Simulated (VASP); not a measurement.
# ZrPbO3 (P4/mmm) in VASP: further runs

The runs below take ZrPbO3 through single point, with r2SCAN.

All numbers are computed with VASP 6.6.1; they aren't measurements. Logs are shortened: lines on timing, memory, paths and dates and some standing lists are left out, and cuts for length are marked.

## (1) The cell of the first run

The structure is tetragonal, space group P4/mmm (No. 123). The conventional cell has a = 4.669 Å, b = 4.669 Å, c = 3.301 Å, α = 90.00°, β = 90.00°, γ = 90.00°. Zr (site symmetry 4/mmm) has 2 O at 1.65 Å within 2.2 Å. Pb (site symmetry 4/mmm) has 12 O at 2.86 to 3.30 Å and 2 Pb at 3.30 Å and 8 Zr at 3.69 Å within 3.8 Å. Within 3.1 Å of O (site symmetry mmm) lie 2 Zr at 2.33 Å and 4 Pb at 2.86 Å and 4 O at 2.86 Å. O (site symmetry 4/mmm) has 2 Zr at 1.65 Å within 2.2 Å.

## (2) Single point, r2SCAN

File POSCAR:

```
ZrPbO3
1.0
    4.6691725452      0.0000000000      0.0000000000
    0.0000000000      4.6691725452      0.0000000000
    0.0000000000      0.0000000000      3.3011049895
Zr Pb O
1 1 3
Direct
    0.0000000000      0.0000000000      0.0000000000
    0.5000000000      0.5000000000      0.5000000000
    0.5000000000      0.0000000000      0.0000000000
    0.0000000000      0.0000000000      0.5000000000
    0.0000000000      0.5000000000      0.0000000000
```

File INCAR.step1:

```
  PREC = Accurate
  ENCUT = 520
  ISMEAR = 0
  SIGMA = 0.05
  LREAL = False
  LASPH = True
  NELM = 100
  NBANDS = 30
  GGA = PE
  ALGO = Normal
  EDIFF = 1E-4
  LWAVE = True
  LCHARG = False
```

File INCAR.step2:

```
  PREC = Accurate
  ENCUT = 520
  EDIFF = 1E-6
  ISMEAR = 0
  SIGMA = 0.05
  LREAL = False
  LASPH = True
  NELM = 100
  ALGO = Normal
  ISIF = 2
  LWAVE = False
  LCHARG = True
  METAGGA = R2SCAN
  LMIXTAU = True
  LELF = True
  LVHAR = True
  NBANDS = 30
  ISTART = 1
```

File KPOINTS:

```
regular mesh
0
Gamma
  6 6 6
```

Potentials or basis: VASP PAW PBE potentials, release 64 (Zr_sv, Pb_d, O).

Launch:

```
cat potpaw_PBE.64/Zr_sv/POTCAR potpaw_PBE.64/Pb_d/POTCAR potpaw_PBE.64/O/POTCAR > POTCAR
cp INCAR.step1 INCAR
mpirun -np 1 vasp_std > vasp.out
cp INCAR.step2 INCAR
mpirun -np 1 vasp_std > vasp.out
```

OUTCAR:

```text
PREC = Accurate
   ENCUT = 520
   EDIFF = 1E-6
   ISMEAR = 0
   LREAL = False
   LASPH = True
   NELM = 100
   ISIF = 2
   METAGGA = R2SCAN
   ISTART = 1

 ion  position               nearest neighbor table
   1  0.000  0.000  0.000-   4 1.65   4 1.65   5 2.33   3 2.33   5 2.33   3 2.33   2 3.69   2 3.69
                             2 3.69   2 3.69   2 3.69   2 3.69   2 3.69   2 3.69
   2  0.500  0.500  0.500-   3 2.86   5 2.86   3 2.86   5 2.86   3 2.86   3 2.86   5 2.86   5 2.86
                             1 3.69   1 3.69   1 3.69   1 3.69   1 3.69   1 3.69   1 3.69   1 3.69
   3  0.500  0.000  0.000-   1 2.33   1 2.33   2 2.86   2 2.86   2 2.86   2 2.86
   4  0.000  0.000  0.500-   1 1.65   1 1.65
   5  0.000  0.500  0.000-   1 2.33   1 2.33   2 2.86   2 2.86   2 2.86   2 2.86

  LATTYP: Found a simple tetragonal cell.
 ALAT       =     4.6691725452
 C/A-ratio  =     0.7070000000

  Lattice vectors:

 A1 = (   4.6691725452,   0.0000000000,   0.0000000000)
 A2 = (   0.0000000000,   4.6691725452,   0.0000000000)
 A3 = (   0.0000000000,   0.0000000000,   3.3011049895)

Analysis of symmetry for initial positions (statically):
=====================================================================
 Subroutine PRICEL returns:
 Original cell was already a primitive cell.

 Routine SETGRP: Setting up the symmetry group for a
 simple tetragonal supercell.

 Subroutine GETGRP returns: Found 16 space group operations
 (whereof 16 operations were pure point group operations)
 out of a pool of 16 trial point group operations.

The static configuration has the point symmetry D_4h.

Analysis of symmetry for dynamics (positions and initial velocities):
=====================================================================
 Subroutine PRICEL returns:
 Original cell was already a primitive cell.

 Routine SETGRP: Setting up the symmetry group for a
 simple tetragonal supercell.

 Subroutine GETGRP returns: Found 16 space group operations
 (whereof 16 operations were pure point group operations)
 out of a pool of 16 trial point group operations.

The dynamic configuration has the point symmetry D_4h.

 Subroutine INISYM returns: Found 16 space group operations
 (whereof 16 operations are pure point group operations),
 and found     1 'primitive' translations

----------------------------------------------------------------------------------------

                                     Primitive cell

  volume of cell :      71.9680

  direct lattice vectors                    reciprocal lattice vectors
     4.669172545  0.000000000  0.000000000     0.214170710  0.000000000  0.000000000
     0.000000000  4.669172545  0.000000000     0.000000000  0.214170710  0.000000000
     0.000000000  0.000000000  3.301104990     0.000000000  0.000000000  0.302928869

  length of vectors
     4.669172545  4.669172545  3.301104990     0.214170710  0.214170710  0.302928869

  position of ions in fractional coordinates (direct lattice)
     0.000000000  0.000000000  0.000000000
     0.500000000  0.500000000  0.500000000
     0.500000000  0.000000000  0.000000000
     0.000000000  0.000000000  0.500000000
     0.000000000  0.500000000  0.000000000

  ion indices of the primitive-cell ions
   primitive index   ion index
                 1           1
                 2           2
                 3           3
                 4           4
                 5           5

----------------------------------------------------------------------------------------

 KPOINTS: regular mesh

Automatic generation of k-mesh.
 Grid dimensions read from file:
 generate k-points for:    6    6    6

 Generating k-lattice:

  Cartesian coordinates                     Fractional coordinates (reciprocal lattice)
     0.035695118  0.000000000  0.000000000     0.166666667  0.000000000  0.000000000
     0.000000000  0.035695118  0.000000000     0.000000000  0.166666667  0.000000000
     0.000000000  0.000000000  0.050488145     0.000000000  0.000000000  0.166666667

  Length of vectors
     0.035695118  0.035695118  0.050488145

  Shift w.r.t. Gamma in fractional coordinates (k-lattice)
     0.000000000  0.000000000  0.000000000

 Subroutine IBZKPT returns following result:
 ===========================================

 Found     40 irreducible k-points:

 Following reciprocal coordinates:
            Coordinates               Weight
  0.000000  0.000000  0.000000      1.000000
  0.166667  0.000000  0.000000      4.000000
  0.333333  0.000000  0.000000      4.000000
  0.500000  0.000000  0.000000      2.000000
  0.166667  0.166667  0.000000      4.000000
  0.333333  0.166667  0.000000      8.000000
[... 16 lines left out ...]
  0.333333  0.000000  0.333333      8.000000
  0.500000  0.000000  0.333333      4.000000
 [... further k-points ...]
   k-points           NKPTS =     40   k-points in BZ     NKDIM =     40   number of bands    NBANDS=     30
   number of dos      NEDOS =    301   number of ions     NIONS =      5
   total plane-waves  NPLWV =  36288
   dimension x,y,z NGX =    36 NGY =   36 NGZ =   28
   dimension x,y,z NGXF=    72 NGYF=   72 NGZF=   56
   ions per type =               1   1   3
   NGX,Y,Z   is equivalent  to a cutoff of  12.82, 12.82, 14.10 a.u.
   NGXF,Y,Z  is equivalent  to a cutoff of  25.64, 25.64, 28.20 a.u.
 SYSTEM =  unknown system
   PREC   = accura    normal or accurate (medium, high low for compatibility)
   ISTART =      1    job   : 0-new  1-cont  2-samecut
   ICHARG =      0    charge: 1-file 2-atom 10-const
   ISPIN  =      1    spin polarized calculation?
   LNONCOLLINEAR =      F non collinear calculations
   LSORBIT =      F    spin-orbit coupling
   LASPH  =      T    aspherical Exc in radial PAW
   ENCUT  =  520.0 eV  38.22 Ry    6.18 a.u.   8.68  8.68  6.14*2*pi/ulx,y,z
   NELM   =    100;   NELMIN=  2; NELMDL=  0     # of ELM steps
   EDIFF  = 0.1E-05   stopping-criterion for ELM
   LREAL  =      F    real-space projection
   EDIFFG = 0.1E-04   stopping-criterion for IOM
   NSW    =      0    number of steps for IOM
   IBRION =     -1    ionic relax: 0-MD 1-quasi-New 2-CG
   NFREE  =      0    steps in history (QN), initial steepest desc. (CG)
   ISIF   =      2    stress and relaxation
   ISYM   =      2    0-nonsym 1-usesym 2-fastsym
   POTIM  = 0.5000    time-step for ionic-motion
   TEBEG  =    0.0;   TEEND  =   0.0 temperature during run
   PSTRESS=    0.0 pullay stress
   NELECT =      44.0000    total number of electrons
   NUPDOWN=      -1.0000    fix difference up-down
   EMIN   =  10.00;   EMAX   =-10.00  energy-range for DOS
   EFERMI =   0.00;   METHOD = LEGACY
   ISMEAR =     0;   SIGMA  =   0.05  broadening in eV -4-tet -1-fermi 0-gaus
   EFERMI_NEDOS =   21; number of points for ismear=-14 and -15
   IALGO  =     38    algorithm
   IMIX   =      4    mixing-type and parameters
     AMIX     =   0.40;   BMIX     =  1.00
     AMIX_MAG =   1.60;   BMIX_MAG =  1.00
  volume/ion in A,a.u.               =      14.39        97.13
  Fermi-wavevector in a.u.,A,eV,Ry     =   1.389460  2.625698 26.267389  1.930599
  Thomas-Fermi vector in A             =   2.513488
   LORBIT       =      0    0 simple, 1 ext, 2 COOP (PROOUT), +10 PAW based schemes
   METAGGA = R2SCAN    functional components
   LHFCALC =     F    Hartree Fock is set to
   AEXX    =    0.0000 exact exchange contribution
   IVDW    =     0    specifies the selected vdW correction
   LEPSILON=     F    determine dielectric tensor
   LRPA    =     F    only Hartree local field effects (RPA)
 non-spin polarized calculation
 Gauss-broadening in eV      SIGMA  =   0.05
  energy-cutoff  :      520.00
  volume of cell :       71.97
 maximum number of plane-waves:      1984
 NGX is ok and might be reduce to    36
   NGX = 17   NGY = 17   NGZ = 13

 number of electron      44.0000008 magnetization

 Free energy of the ion-electron system (eV)
  ---------------------------------------------------
  ext. energy  EPLUGINS =         0.00000000
  ---------------------------------------------------
  free energy    TOTEN  =      -103.41161625 eV

  energy without entropy =     -103.40787124  energy(sigma->0) =     -103.40974375

 E-fermi :   7.6222     XC(G=0): -11.5321

 val. band max:        7.5984930517   @ k =   0.0000   0.0000   0.0000
 cond. band min:       7.8944328053   @ k =   0.3333   0.0000   0.5000
 fundamental gap:      0.2959397536
 Fermi energy:         7.6221500399

 k-point     1 :       0.0000    0.0000    0.0000
  band No.  band energies     occupation
      1     -43.4989      2.00000
      2     -22.6637      2.00000
      3     -20.6492      2.00000
      4     -20.6492      2.00000
      5     -14.9855      2.00000
      6     -11.8129      2.00000
[... 22 lines left out ...]
     29      11.8427      0.00000
     30      14.8003      0.00000

 k-point     2 :       0.1667    0.0000    0.0000
  band No.  band energies     occupation
      1     -43.4987      2.00000
      2     -22.6635      2.00000
      3     -20.6700      2.00000
      4     -20.6489      2.00000
      5     -14.9840      2.00000
      6     -11.7438      2.00000
[... 22 lines left out ...]
     29      12.8811      0.00000
     30      14.6846      0.00000

 k-point     3 :       0.3333    0.0000    0.0000
  band No.  band energies     occupation
      1     -43.4984      2.00000
      2     -22.6631      2.00000
      3     -20.7108      2.00000
      4     -20.6483      2.00000
      5     -14.9809      2.00000
      6     -11.6227      2.00000
[... 22 lines left out ...]
     29      14.4547      0.00000
     30      14.4682      0.00000

 k-point     4 :       0.5000    0.0000    0.0000
  band No.  band energies     occupation
      1     -43.4982      2.00000
      2     -22.6631      2.00000
      3     -20.7309      2.00000
      4     -20.6481      2.00000
      5     -14.9797      2.00000
      6     -11.5503      2.00000
[... 616 lines left out ...]
     29      14.1176      0.00000
     30      14.5586      0.00000

 k-point    23 :       0.3333    0.0000    0.3333
  band No.  band energies     occupation
      1     -43.4205      2.00000
      2     -24.3936      2.00000
      3     -20.6123      2.00000
      4     -20.5525      2.00000
      5     -11.7012      2.00000
      6     -11.2816      2.00000
[... 22 lines left out ...]
     29      14.2608      0.00000
     30      15.8621      0.00000

 k-point    24 :       0.5000    0.0000    0.3333
  band No.  band energies     occupation
      1     -43.4204      2.00000
      2     -24.3932      2.00000
      3     -20.6315      2.00000
      4     -20.5521      2.00000
      5     -11.7415      2.00000
      6     -11.2154      2.00000
[... 22 lines left out ...]
     29      14.3531      0.00000
     30      16.5563      0.00000

 [... further k-points ...]

------------------------ aborting loop because EDIFF is reached ----------------------------------------

  FORCE on cell =-STRESS in cart. coord.  units (eV):
  Direction    XX          YY          ZZ          XY          YZ          ZX
  --------------------------------------------------------------------------------------
  -------------------------------------------------------------------------------------
  Total       -8.2722267     -8.2722267     65.4461979      0.0000000      0.0000000      0.0000000
  in kB     -184.1593733   -184.1593733   1456.9874815      0.0000000      0.0000000      0.0000000
  external PRESSURE =     362.8895783 kB  Pullay stress =       0.0000000 kB

 VOLUME and BASIS-vectors are now :
 -----------------------------------------------------------------------------
  energy-cutoff  :      520.00
  volume of cell :       71.97
      direct lattice vectors                 reciprocal lattice vectors
     4.669172545  0.000000000  0.000000000     0.214170710  0.000000000  0.000000000
     0.000000000  4.669172545  0.000000000     0.000000000  0.214170710  0.000000000
     0.000000000  0.000000000  3.301104990     0.000000000  0.000000000  0.302928869

 POSITION                                       TOTAL-FORCE (eV/Angst)
 -----------------------------------------------------------------------------------
      0.00000      0.00000      0.00000         0.000000      0.000000      0.000000
      2.33459      2.33459      1.65055         0.000000      0.000000      0.000000
      2.33459      0.00000      0.00000         0.000000      0.000000      0.000000
      0.00000      0.00000      1.65055         0.000000      0.000000      0.000000
      0.00000      2.33459      0.00000         0.000000      0.000000      0.000000
 -----------------------------------------------------------------------------------
    total drift:                                0.000000      0.000000     -0.000000

  FREE ENERGIE OF THE ION-ELECTRON SYSTEM (eV)
  ---------------------------------------------------
  free  energy   TOTEN  =      -103.4116162547 eV

  energy  without entropy=     -103.4078712419  energy(sigma->0) =     -103.40974375
```

It took 7.3 min on 1 thread of AMD EPYC 7R43 (Zen 3), shared host; peak memory 0.21 GiB.

Results:

```
Free energy            : -103.4116 eV
Pressure               : 36.3 GPa
Band gap on the k mesh : zero (bands 22 and 23 overlap by 1.54 eV)
```

Stress tensor (GPa, compression positive):
```
-18.42   0.00   0.00
  0.00 -18.42   0.00
  0.00   0.00 145.70
```

Levels at points of the mesh, in eV from the Fermi level:
```
           k point  band 19  band 20  band 21  band 22  band 23  band 24  band 25  band 26
(0.00, 0.00, 0.00)    -3.20    -2.99    -2.50    -0.02     1.08     2.01     2.01     3.51
(0.50, 0.00, 0.00)    -3.10    -2.58    -2.30    -0.02     0.57     2.02     2.05     2.83
(0.50, 0.50, 0.00)    -2.92    -2.83    -2.24    -0.02     1.07     1.07     2.87     2.87
(0.00, 0.00, 0.50)    -3.68    -3.02    -3.02    -2.19    -1.56     1.65     2.45     2.45
(0.50, 0.00, 0.50)    -4.73    -3.86    -3.47    -2.57     0.77     2.00     2.84     3.54
(0.50, 0.50, 0.50)    -4.95    -3.74    -3.74    -2.81     1.91     3.65     4.26     4.26
```

Caveat: the cell stands under pressure; the PAW data sets were made with another functional, which shifts forces and pressure a little; spin-orbit coupling is left out, which moves the levels of the heavy elements.

(Part 1 of 2 ends here.)
